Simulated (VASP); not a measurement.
# GaCl6 (a cell with a defect): single point with PBE

The system is GaCl6 (a cell with a defect).

```
Cl Ga
1.0
     0.00000    6.79849    0.00000
     5.92475   -3.39925    0.00000
    -1.84569    3.39925   -5.67871
Cl Ga
6 1
Direct
  0.65187 0.82694 0.12649
  0.33410 0.77201 0.80027
  0.38095 0.25380 0.33046
  0.85338 0.11132 0.63907
  0.99242 0.67461 0.36847
  0.76808 0.40956 0.82781
  0.33772 0.87126 0.15621
```

| Property | Result |
| --- | --- |
| Program | VASP 6.6.1 |
| Task | single point |
| Functional | PBE |
| Potentials or basis | VASP PAW PBE potentials, release 64 (Cl, Ga_d) |
| Cutoff | 520 eV |
| k mesh | 3 × 3 × 3 |
| Occupations | fermi-dirac, width 0.1 eV |
| Spin | no spin polarisation |

| Quantity | Value |
| --- | --- |
| Pressure | 0.3 GPa |
| Largest force | 0.174 eV/Å |
| Band gap on the k mesh | none (metal or under the smearing width) |

Forces on the atoms (eV/Å):
```
Cl   0.009 -0.022 -0.010
Cl   0.002  0.001 -0.005
Cl  -0.017  0.004  0.009
Cl   0.118 -0.081 -0.093
Cl   0.023  0.015  0.015
Cl  -0.123  0.081  0.093
Ga  -0.011  0.003 -0.009
```

Stress tensor (GPa, compression positive):
```
 0.47  0.32  0.12
 0.32  0.10 -0.19
 0.12 -0.19  0.43
```

Levels at points of the mesh, in eV from the Fermi level:
```csv
k point,band 24,band 25,band 26,band 27,band 28,band 29,band 30,band 31,band 32,band 33
"(0.00, 0.00, 0.00)",-0.67,-0.62,-0.51,-0.32,-0.23,2.76,4.45,6.79,7.54,7.91
```

It took 3.4 min on 1 thread of AMD EPYC 7R43 64-Core Processor (Zen 3), with other jobs on the host, peak memory 0.37 GiB.

Caveat: the k mesh is coarse (spacing up to 0.38 Å⁻¹), so the values aren't converged; an odd number of electrons without spin polarisation forces a metal; a magnetic or distorted state may lie lower.
